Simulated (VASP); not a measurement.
# A VASP study of FeP (r2SCAN): structure first, properties next

Wanted: the relaxed cell of FeP and its properties. The steps: full relaxation (r2SCAN), second relaxation, single point with fields (r2SCAN), band structure (r2SCAN), total and projected DOS (r2SCAN), field gradients at the nuclei (r2SCAN), volume scan with r2SCAN, fit for r2SCAN and total energy, forces and stress (r2SCAN) with a changed input. The start is a cell from a database of measured crystal structures.

Calculated with VASP 6.6.1; r2SCAN, spin-polarised from a ferromagnetic start; plane waves and PAW (Fe, P).

The experiments to compare with:

“Frustration model and spin excitations in the helimagnet FeP” (2022, arxiv:2201.10358) quotes from earlier work for FeP, orthorhombic MnP-type (earlier literature study): moment of Fe (ordered moment per Fe in double-helix state) about 0.4 μB [literature value quoted in the introduction; moment in the double-helix state].

## (1) Set-up

Before any relaxation, the start is as follows. It takes space group Pnma (No. 62, orthorhombic). The conventional cell has a = 5.187 Å, b = 3.093 Å, c = 5.793 Å, α = 90.00°, β = 90.00°, γ = 90.00°. Nearest to Fe lie 6 P at 2.26 to 2.35 Å. Nearest to P lie 6 Fe at 2.26 to 2.35 Å. Farther neighbours are not listed.

Coordinates:

```xyz
8
Lattice="5.1870 0.0000 0.0000 0.0000 3.0930 0.0000 0.0000 0.0000 5.7930" Properties=species:S:1:pos:R:3 pbc="T T T"
Fe    5.1611    2.3197    1.1586
Fe    0.0259    0.7732    4.6344
Fe    2.6194    0.7732    4.0551
Fe    2.5676    2.3197    1.7379
P     4.2015    2.3197    3.3020
P     0.9855    0.7732    2.4910
P     3.5790    0.7732    0.4055
P     1.6080    2.3197    5.3875
```

## (2) Full relaxation (r2SCAN)

The start need not lie at this functional's minimum. ISIF = 3 frees volume, shape and positions, and EDIFFG sets the threshold on forces and stress at which the search stops. r2SCAN adds the kinetic-energy density, costs more than a GGA and is run with LASPH.

INCAR

```
SYSTEM = FeP
PREC = Accurate
ENCUT = 400
EDIFF = 1E-06
NELM = 100
ISMEAR = 0
SIGMA = 0.05
LREAL = .FALSE.
ALGO = Normal
METAGGA = R2SCAN
LASPH = .TRUE.
NBANDS = 45
ISPIN = 2
MAGMOM = 3 3 3 3 0 0 0 0
LMAXMIX = 4
LORBIT = 11
LWAVE = .FALSE.
LCHARG = .FALSE.
KPAR = 4
IBRION = 2
NSW = 60
ISIF = 3
EDIFFG = -0.01
```

POSCAR

```
FeP
1.0
    5.1870000000      0.0000000000      0.0000000000
    0.0000000000      3.0930000000      0.0000000000
    0.0000000000      0.0000000000      5.7930000000
Fe P
4 4
Direct
    0.9950000000      0.7500000000      0.2000000000
    0.0050000000      0.2500000000      0.8000000000
    0.5050000000      0.2500000000      0.7000000000
    0.4950000000      0.7500000000      0.3000000000
    0.8100000000      0.7500000000      0.5700000000
    0.1900000000      0.2500000000      0.4300000000
    0.6900000000      0.2500000000      0.0700000000
    0.3100000000      0.7500000000      0.9300000000
```

KPOINTS

```
Automatic mesh
0
Gamma
4 6 4
0 0 0
```

Potentials, in the order of the species: Fe and P (PBE family, release 64).

Started as:

```console
$ mpirun -np 4 vasp_std
```

What it wrote:

```text
[banner, memory and clock lines left out]
running    4 mpi-ranks, on    1 nodes
 distrk:  each k-point on    1 cores,    4 groups
 distr:  one band on    1 cores,    1 groups

 POSCAR found type information on POSCAR FeP
 POSCAR found :  2 types and       8 ions
|                                                                             |
|               ----> ADVICE to this user running VASP <----                  |
|                                                                             |
|     You enforced a specific xc type in the INCAR file but a different       |
|     [... a line on the potential file left out ...]
|     I HOPE YOU KNOW WHAT YOU ARE DOING!                                     |
|                                                                             |

 LDA part: xc-table for (None), standard interpolation
 POSCAR, INCAR and KPOINTS ok, starting setup
 FFT: planning ... GRIDC
 FFT: planning ... GRID_SOFT
 FFT: planning ... GRID
 WAVECAR not read
 entering main loop
       N       E                     dE             d eps       ncg     rms          rms(c)
DAV:   1     0.339572983220E+03    0.33957E+03   -0.18501E+04  6480   0.111E+03
DAV:   2    -0.709834199221E+02   -0.41056E+03   -0.38167E+03  6535   0.298E+02
DAV:   3    -0.106683486900E+03   -0.35700E+02   -0.33202E+02  7296   0.101E+02
DAV:   4    -0.108257339436E+03   -0.15739E+01   -0.15505E+01  8516   0.207E+01
DAV:   5    -0.108306583381E+03   -0.49244E-01   -0.49188E-01  8238   0.335E+00    0.366E+01
DAV:   6    -0.108100037167E+03    0.20655E+00   -0.81504E+01  8381   0.121E+02    0.363E+01
DAV:   7    -0.953781200178E+02    0.12722E+02   -0.32834E+01  7592   0.871E+01    0.119E+01
DAV:   8    -0.964183357886E+02   -0.10402E+01   -0.40225E+00  7748   0.838E+00    0.575E+00
DAV:   9    -0.964333960380E+02   -0.15060E-01   -0.28334E-01  8971   0.606E+00    0.250E+00
DAV:  10    -0.964781802666E+02   -0.44784E-01   -0.79941E-02  9852   0.269E+00    0.175E+00
DAV:  11    -0.965164277947E+02   -0.38248E-01   -0.40650E-02  9879   0.213E+00    0.123E+00
DAV:  12    -0.965411517943E+02   -0.24724E-01   -0.57563E-02  9974   0.228E+00    0.577E-01
DAV:  13    -0.965458650441E+02   -0.47132E-02   -0.12046E-02  9577   0.990E-01    0.328E-01
DAV:  14    -0.965473031795E+02   -0.14381E-02   -0.21583E-03  9885   0.468E-01    0.165E-01
DAV:  15    -0.965475190782E+02   -0.21590E-03   -0.50151E-04  8161   0.195E-01    0.713E-02
DAV:  16    -0.965476076210E+02   -0.88543E-04   -0.22347E-04  9397   0.150E-01    0.370E-02
DAV:  17    -0.965476225238E+02   -0.14903E-04   -0.44198E-05  9448   0.739E-02    0.138E-02
DAV:  18    -0.965476264619E+02   -0.39381E-05   -0.48948E-06  7046   0.212E-02    0.635E-03
DAV:  19    -0.965476269785E+02   -0.51661E-06   -0.76587E-07  3867   0.876E-03
   1 F= -.96547627E+02 E0= -.96545952E+02  d E =-.965476E+02  mag=     2.1108
 curvature:   0.00 expect dE= 0.000E+00 dE for cont linesearch  0.000E+00
 trial: gam= 0.00000 g(F)=  0.297E-01 g(S)=  0.527E+00 ort = 0.000E+00 (trialstep = 0.100E+01)
 search vector abs. value=  0.556E+00
 bond charge predicted
       N       E                     dE             d eps       ncg     rms          rms(c)
DAV:   1    -0.997098752394E+02   -0.31622E+01   -0.57904E+01  7344   0.795E+01    0.195E+01
DAV:   2    -0.995551503669E+02    0.15472E+00   -0.19219E+01  8086   0.674E+01    0.140E+01
DAV:   3    -0.965450056332E+02    0.30101E+01   -0.66135E+00  7726   0.433E+01    0.456E+00
DAV:   4    -0.964751153482E+02    0.69890E-01   -0.82748E-01  8759   0.515E+00    0.169E+00
DAV:   5    -0.964526470807E+02    0.22468E-01   -0.37537E-02  9332   0.241E+00    0.104E+00
DAV:   6    -0.964524478453E+02    0.19924E-03   -0.60548E-03  7390   0.522E-01    0.675E-01
DAV:   7    -0.964507121070E+02    0.17357E-02   -0.31653E-03  7224   0.323E-01    0.223E-01
DAV:   8    -0.964507425110E+02   -0.30404E-04   -0.26346E-04  9713   0.147E-01    0.963E-02
DAV:   9    -0.964507459553E+02   -0.34444E-05   -0.35082E-05  7828   0.392E-02    0.348E-02
DAV:  10    -0.964507452190E+02    0.73637E-06   -0.28526E-06  6280   0.204E-02
   2 F= -.96450745E+02 E0= -.96450035E+02  d E =0.968818E-01  mag=     1.9380
[... from here on, the cycles between the ionic steps are left out ...]
   3 F= -.96675842E+02 E0= -.96674694E+02  d E =-.128215E+00  mag=     1.9918
   4 F= -.96675858E+02 E0= -.96674718E+02  d E =-.128231E+00  mag=     1.9899
   5 F= -.96686237E+02 E0= -.96685327E+02  d E =-.103794E-01  mag=     1.9577
   6 F= -.96689956E+02 E0= -.96689251E+02  d E =-.140984E-01  mag=     1.9423
   7 F= -.96691657E+02 E0= -.96690977E+02  d E =-.170128E-02  mag=     1.9406
   8 F= -.96691715E+02 E0= -.96691032E+02  d E =-.175940E-02  mag=     1.9408
   9 F= -.96692017E+02 E0= -.96691358E+02  d E =-.301489E-03  mag=     1.9396
  10 F= -.96692153E+02 E0= -.96691487E+02  d E =-.437963E-03  mag=     1.9400
  11 F= -.96692152E+02 E0= -.96691485E+02  d E =-.436747E-03  mag=     1.9400
  12 F= -.96692312E+02 E0= -.96691639E+02  d E =-.159797E-03  mag=     1.9404
 trial-energy change:   -0.000160  1 .order   -0.000161   -0.000228   -0.000093
 step:   1.6080(harm=  1.6080)  dis= 0.00223  next Energy=   -96.692344 (dE=-0.192E-03)
 bond charge predicted
       N       E                     dE             d eps       ncg     rms          rms(c)
DAV:   1    -0.966923144548E+02   -0.30130E-05   -0.14386E-02  6826   0.533E-01    0.628E-02
DAV:   2    -0.966923723064E+02   -0.57852E-04   -0.52717E-04 10314   0.217E-01    0.492E-02
DAV:   3    -0.966923468450E+02    0.25461E-04   -0.88840E-05  8101   0.138E-01    0.214E-02
DAV:   4    -0.966923460590E+02    0.78601E-06   -0.10798E-05  8683   0.264E-02    0.911E-03
DAV:   5    -0.966923463924E+02   -0.33344E-06   -0.10021E-06  3624   0.886E-03
  13 F= -.96692346E+02 E0= -.96691670E+02  d E =-.194335E-03  mag=     1.9407
 curvature:  -1.06 expect dE=-0.155E-04 dE for cont linesearch -0.533E-07
 trial: gam= 0.10070 g(F)=  0.900E-05 g(S)=  0.562E-05 ort = 0.398E-05 (trialstep = 0.109E+01)
 search vector abs. value=  0.186E-04
 reached required accuracy - stopping structural energy minimisation
```

Run time: 8.3 min. Hardware: 4 MPI ranks of Intel Xeon 6975P-C (Granite Rapids), shared host; peak memory 1.2 GiB.

Lines that name or quote the potential files are left out of all logs, and their timing lines are given in words.

From OUTCAR (step 2):

```text
ion  position               nearest neighbor table
   1  0.995  0.750  0.200-   8 2.26   6 2.28   6 2.28   7 2.34   7 2.34   5 2.35   4 2.66   4 2.66
                             2 2.79   2 2.79
   2  0.005  0.250  0.800-   7 2.26   5 2.28   5 2.28   8 2.34   8 2.34   6 2.35   3 2.66   3 2.66
                             1 2.79   1 2.79
   3  0.505  0.250  0.700-   6 2.26   8 2.28   8 2.28   5 2.34   5 2.34   7 2.35   2 2.66   2 2.66
                             4 2.79   4 2.79
   4  0.495  0.750  0.300-   5 2.26   7 2.28   7 2.28   6 2.34   6 2.34   8 2.35   1 2.66   1 2.66
                             3 2.79   3 2.79
   5  0.810  0.750  0.570-   4 2.26   2 2.28   2 2.28   3 2.34   3 2.34   1 2.35   6 2.63   6 2.63

  LATTYP: Found a simple orthorhombic cell.
 ALAT       =     3.0930000000
 B/A-ratio  =     1.6770126091
 C/A-ratio  =     1.8729388943

 Subroutine GETGRP returns: Found  8 space group operations
 (whereof  2 operations were pure point group operations)

The static configuration has the point symmetry S_2 .
 The point group associated with its full space group is D_2h.

 Found     36 irreducible k-points:

   k-points           NKPTS =     36   k-points in BZ     NKDIM =     36   number of bands    NBANDS=     45

   dimension x,y,z NGX =    36 NGY =   20 NGZ =   40
   dimension x,y,z NGXF=    72 NGYF=   40 NGZF=   80

   ENCUT  =  400.0 eV  29.40 Ry    5.42 a.u.   8.46  5.04  9.45*2*pi/ulx,y,z

   NELECT =      52.0000    total number of electrons

 k-points in reciprocal lattice and weights: Automatic mesh
   0.00000000  0.00000000  0.00000000       0.010
   0.25000000  0.00000000  0.00000000       0.021
   0.50000000  0.00000000  0.00000000       0.010
   0.00000000  0.16666667  0.00000000       0.021
   0.25000000  0.16666667  0.00000000       0.042
   0.50000000  0.16666667  0.00000000       0.021
   0.00000000  0.33333333  0.00000000       0.021
   0.25000000  0.33333333  0.00000000       0.042
   0.50000000  0.33333333  0.00000000       0.021
[...]
0.25000000  0.50000000  0.50000000       0.021
   0.50000000  0.50000000  0.50000000       0.010

 average (electrostatic) potential at core
       1 -44.6145       2 -44.6145       3 -44.6145       4 -44.6145       5 -82.5866
       6 -82.5866       7 -82.5866       8 -82.5866

 E-fermi :   9.7721

 spin component 1
 k-point     1 :       0.0000    0.0000    0.0000
  band No.  band energies     occupation
    ...
     23       8.6758      1.00000
     24       8.7288      1.00000
     25       8.7590      1.00000
     26       9.0761      1.00000
     27       9.0924      1.00000
     28       9.9291      0.00000
     29      11.1641      0.00000
     30      11.4278      0.00000
     31      12.9527      0.00000
     32      13.0849      0.00000
    ...

 k-point     2 :       0.2500    0.0000    0.0000
  band No.  band energies     occupation
    ...
     22       8.3788      1.00000
     23       8.4897      1.00000
     24       8.7790      1.00000
     25       9.0093      1.00000
     26       9.0479      1.00000
     27       9.9136      0.00003
     28      10.0412      0.00000
     29      11.7116      0.00000
     30      11.8972      0.00000
     31      11.9623      0.00000
    ...

 k-point     3 :       0.5000    0.0000    0.0000
  band No.  band energies     occupation
    ...
     22       8.1085      1.00000
     23       8.7680      1.00000
     24       8.7680      1.00000
     25       8.8978      1.00000
     26       8.8978      1.00000
     27      10.5521      0.00000
     28      10.5521      0.00000
     29      11.4715      0.00000
     30      11.4715      0.00000
     31      12.5784      0.00000
    ...

 k-point     4 :       0.0000    0.1667    0.0000
  band No.  band energies     occupation
    ...
     23       8.5888      1.00000
     24       8.7688      1.00000
     25       8.8969      1.00000
     26       8.9098      1.00000
     27       9.0680      1.00000
     28      10.0519      0.00000
     29      11.0702      0.00000
     30      11.6141      0.00000
     31      11.6417      0.00000
     32      11.8544      0.00000
    ...

 k-point     5 :       0.2500    0.1667    0.0000
  band No.  band energies     occupation
    ...
     23       8.4347      1.00000
     24       8.7624      1.00000
     25       9.0284      1.00000
     26       9.1221      1.00000
     27       9.3908      1.00000
     28      10.1668      0.00000
     29      11.1027      0.00000
     30      11.8421      0.00000
     31      12.0697      0.00000
     32      12.2701      0.00000
    ...

 k-point     6 :       0.5000    0.1667    0.0000
  band No.  band energies     occupation
    ...
     22       8.0159      1.00000
     23       8.7481      1.00000
     24       8.7481      1.00000
     25       9.0422      1.00000
     26       9.0422      1.00000
     27      10.2018      0.00000
     28      10.2018      0.00000
     29      10.9459      0.00000
     30      10.9459      0.00000
     31      12.5912      0.00000
    ...

  Total       -0.0239815      0.0004793     -0.0188656      0.0000000      0.0000000      0.0000000
  in kB       -0.4313435      0.0086207     -0.3393265      0.0000000      0.0000000      0.0000000
  external PRESSURE =      -0.2540164 kB  Pullay stress =       0.0000000 kB

  energy-cutoff  :      400.00
  volume of cell :       89.08
      direct lattice vectors                 reciprocal lattice vectors
     5.133319351 -0.000000000  0.000000000     0.194805725  0.000000000  0.000000000
    -0.000000000  3.038974931  0.000000000     0.000000000  0.329058325  0.000000000
     0.000000000  0.000000000  5.710037220     0.000000000  0.000000000  0.175130207

 POSITION                                       TOTAL-FORCE (eV/Angst)
 -----------------------------------------------------------------------------------
      0.00616      2.27923      1.15033         0.004400     -0.000000     -0.003977
      5.12716      0.75974      4.55971        -0.004400      0.000000      0.003977
      2.56050      0.75974      4.00535        -0.004400      0.000000     -0.003977
      2.57281      2.27923      1.70469         0.004400     -0.000000      0.003977
      4.15595      2.27923      3.23999         0.003357     -0.000000      0.000414
      0.97736      0.75974      2.47005        -0.003357      0.000000     -0.000414
      3.54402      0.75974      0.38497        -0.003357      0.000000      0.000414
      1.58930      2.27923      5.32507         0.003357     -0.000000     -0.000414
 -----------------------------------------------------------------------------------
    total drift:                                0.000000      0.000000     -0.000000

  FREE ENERGIE OF THE ION-ELECTRON SYSTEM (eV)
  ---------------------------------------------------
  free  energy   TOTEN  =       -96.6923463924 eV

  energy  without entropy=      -96.6909934411  energy(sigma->0) =      -96.69166992

 reached required accuracy - stopping structural energy minimisation

 total charge
# of ion       s       p       d       tot
------------------------------------------
    1        0.455   0.703   6.603   7.760
    2        0.455   0.703   6.603   7.760
    3        0.455   0.703   6.603   7.760
    4        0.455   0.703   6.603   7.760
    5        1.009   1.464   0.000   2.473
    6        1.009   1.464   0.000   2.473
    7        1.009   1.464   0.000   2.473
    8        1.009   1.464   0.000   2.473
--------------------------------------------------
tot          5.857   8.664  26.412  40.933

 magnetization (x)
# of ion       s       p       d       tot
------------------------------------------
    1        0.006  -0.001   0.540   0.545
    2        0.006  -0.001   0.540   0.545
    3        0.006  -0.001   0.540   0.545
    4        0.006  -0.001   0.540   0.545
    5       -0.003  -0.020   0.000  -0.023
    6       -0.003  -0.020   0.000  -0.023
    7       -0.003  -0.020   0.000  -0.023
    8       -0.003  -0.020   0.000  -0.023
--------------------------------------------------
tot          0.014  -0.086   2.159   2.087

[... 6 further parts left out ...]
```

The magnetic state follows from one typed start and may not be the lowest. Experiment finds antiferromagnetic order in this phase (a transition is listed at 120 K, arxiv:2003.10968), so this ferromagnetic run describes another state. The k-mesh is coarse for a metal. The PAW data sets were made with PBE, which is usual practice but a small mismatch for other functionals. The run keeps the 8 symmetry operations of its start, so it cannot find a distortion of lower symmetry.

Relaxation path:

```
step  energy less that of the first step (eV)  largest force (eV/Å)  pressure (GPa)  volume (Å³)
   1                                   0.0000                0.3475           -9.19        92.94
   2                                   0.0969                0.2669           15.58        84.25
   3                                  -0.1282                0.2037            0.12        89.03
   4                                  -0.1282                0.2010            0.31        88.95
   5                                  -0.1386                0.1228            0.29        88.95
   6                                  -0.1423                0.0514            0.29        88.94
   7                                  -0.1440                0.0350           -0.51        89.22
   8                                  -0.1441                0.0337           -0.38        89.17
   9                                  -0.1444                0.0074            0.37        88.91
  10                                  -0.1445                0.0160            0.12        89.00
  11                                  -0.1445                0.0174            0.10        89.01
  12                                  -0.1447                0.0101            0.00        89.05
  13                                  -0.1447                0.0059           -0.03        89.08
```

```csv
"conventional cell, symmetrised",before,after,change
a (Å),5.187,5.133,-1.0 %
b (Å),3.093,3.039,-1.7 %
c (Å),5.793,5.710,-1.4 %
volume (Å³/atom),11.62,11.13,-4.2 %
```

The atoms that moved most (Å, as changes of fractional coordinates times the final cell):

| atom | dx | dy | dz | length |
| --- | --- | --- | --- | --- |
| Fe4 | 0.032 | 0.000 | -0.008 | 0.033 |
| Fe2 | -0.032 | 0.000 | -0.008 | 0.033 |
| Fe3 | -0.032 | 0.000 | 0.008 | 0.033 |
| Fe1 | 0.032 | 0.000 | 0.008 | 0.033 |
| P7 | 0.002 | 0.000 | -0.015 | 0.015 |
| P5 | -0.002 | 0.000 | -0.015 | 0.015 |
| P8 | -0.002 | 0.000 | 0.015 | 0.015 |
| P6 | 0.002 | 0.000 | 0.015 | 0.015 |

The relaxed structure:

```xyz
8
Lattice="5.1333 0.0000 0.0000 0.0000 3.0390 0.0000 0.0000 0.0000 5.7100" Properties=species:S:1:pos:R:3 pbc="T T T"
Fe    5.1395    2.2792    1.1503
Fe   -0.0062    0.7597    4.5597
Fe    2.5605    0.7597    4.0053
Fe    2.5728    2.2792    1.7047
P     4.1560    2.2792    3.2400
P     0.9774    0.7597    2.4700
P     3.5440    0.7597    0.3850
P     1.5893    2.2792    5.3251
```

This step gave:

```yaml
electrons: 52
bands: 45
irreducible_k_points: 36
symmetry_operations: 8
free_energy_toten: -96.6923 eV
energy_at_zero_smearing: -96.6917 eV
fermi_energy: 9.772 eV
pressure: -0.02540 GPa
moment_of_the_cell_from_the_last_line_of_the_log: 1.941 μB
metallic_judged_on_the_points_sampled: yes
scf_cycles_over_all_ionic_steps: 102
```

Spin moment in the PAW sphere by atom:

```csv
atom,spin moment in the PAW sphere (μB)
Fe1,0.545
Fe2,0.545
Fe3,0.545
Fe4,0.545
P5,-0.023
P6,-0.023
P7,-0.023
P8,-0.023
```

It ends with a largest force of 0.006 eV/Å and a pressure of -0.03 GPa. The volume lies -4.2 % from that of the database's start, part of which can be the thermal and zero-point expansion of its experiment.

(Continued in part 2 of 7.)

[Lines on the potential files, build, host, timing and source positions are cut from VASP's logs without a mark.]

[Logs are printed without paths, hosts, clocks, repeated set-up lines and the standing remarks that a program may print on its own settings, such as how far it seeks lower states.]

[Hosts, paths, dates, database ids (printed as entryN), source tags and the programs' standing remarks are cut or masked in the printed files.]

[A measured line is paired with the nearest computed mode of its activity, which favours agreement.]

[In band tables of VASP the shares of atoms and orbitals are scaled to a sum of 1 inside the atoms' spheres.]
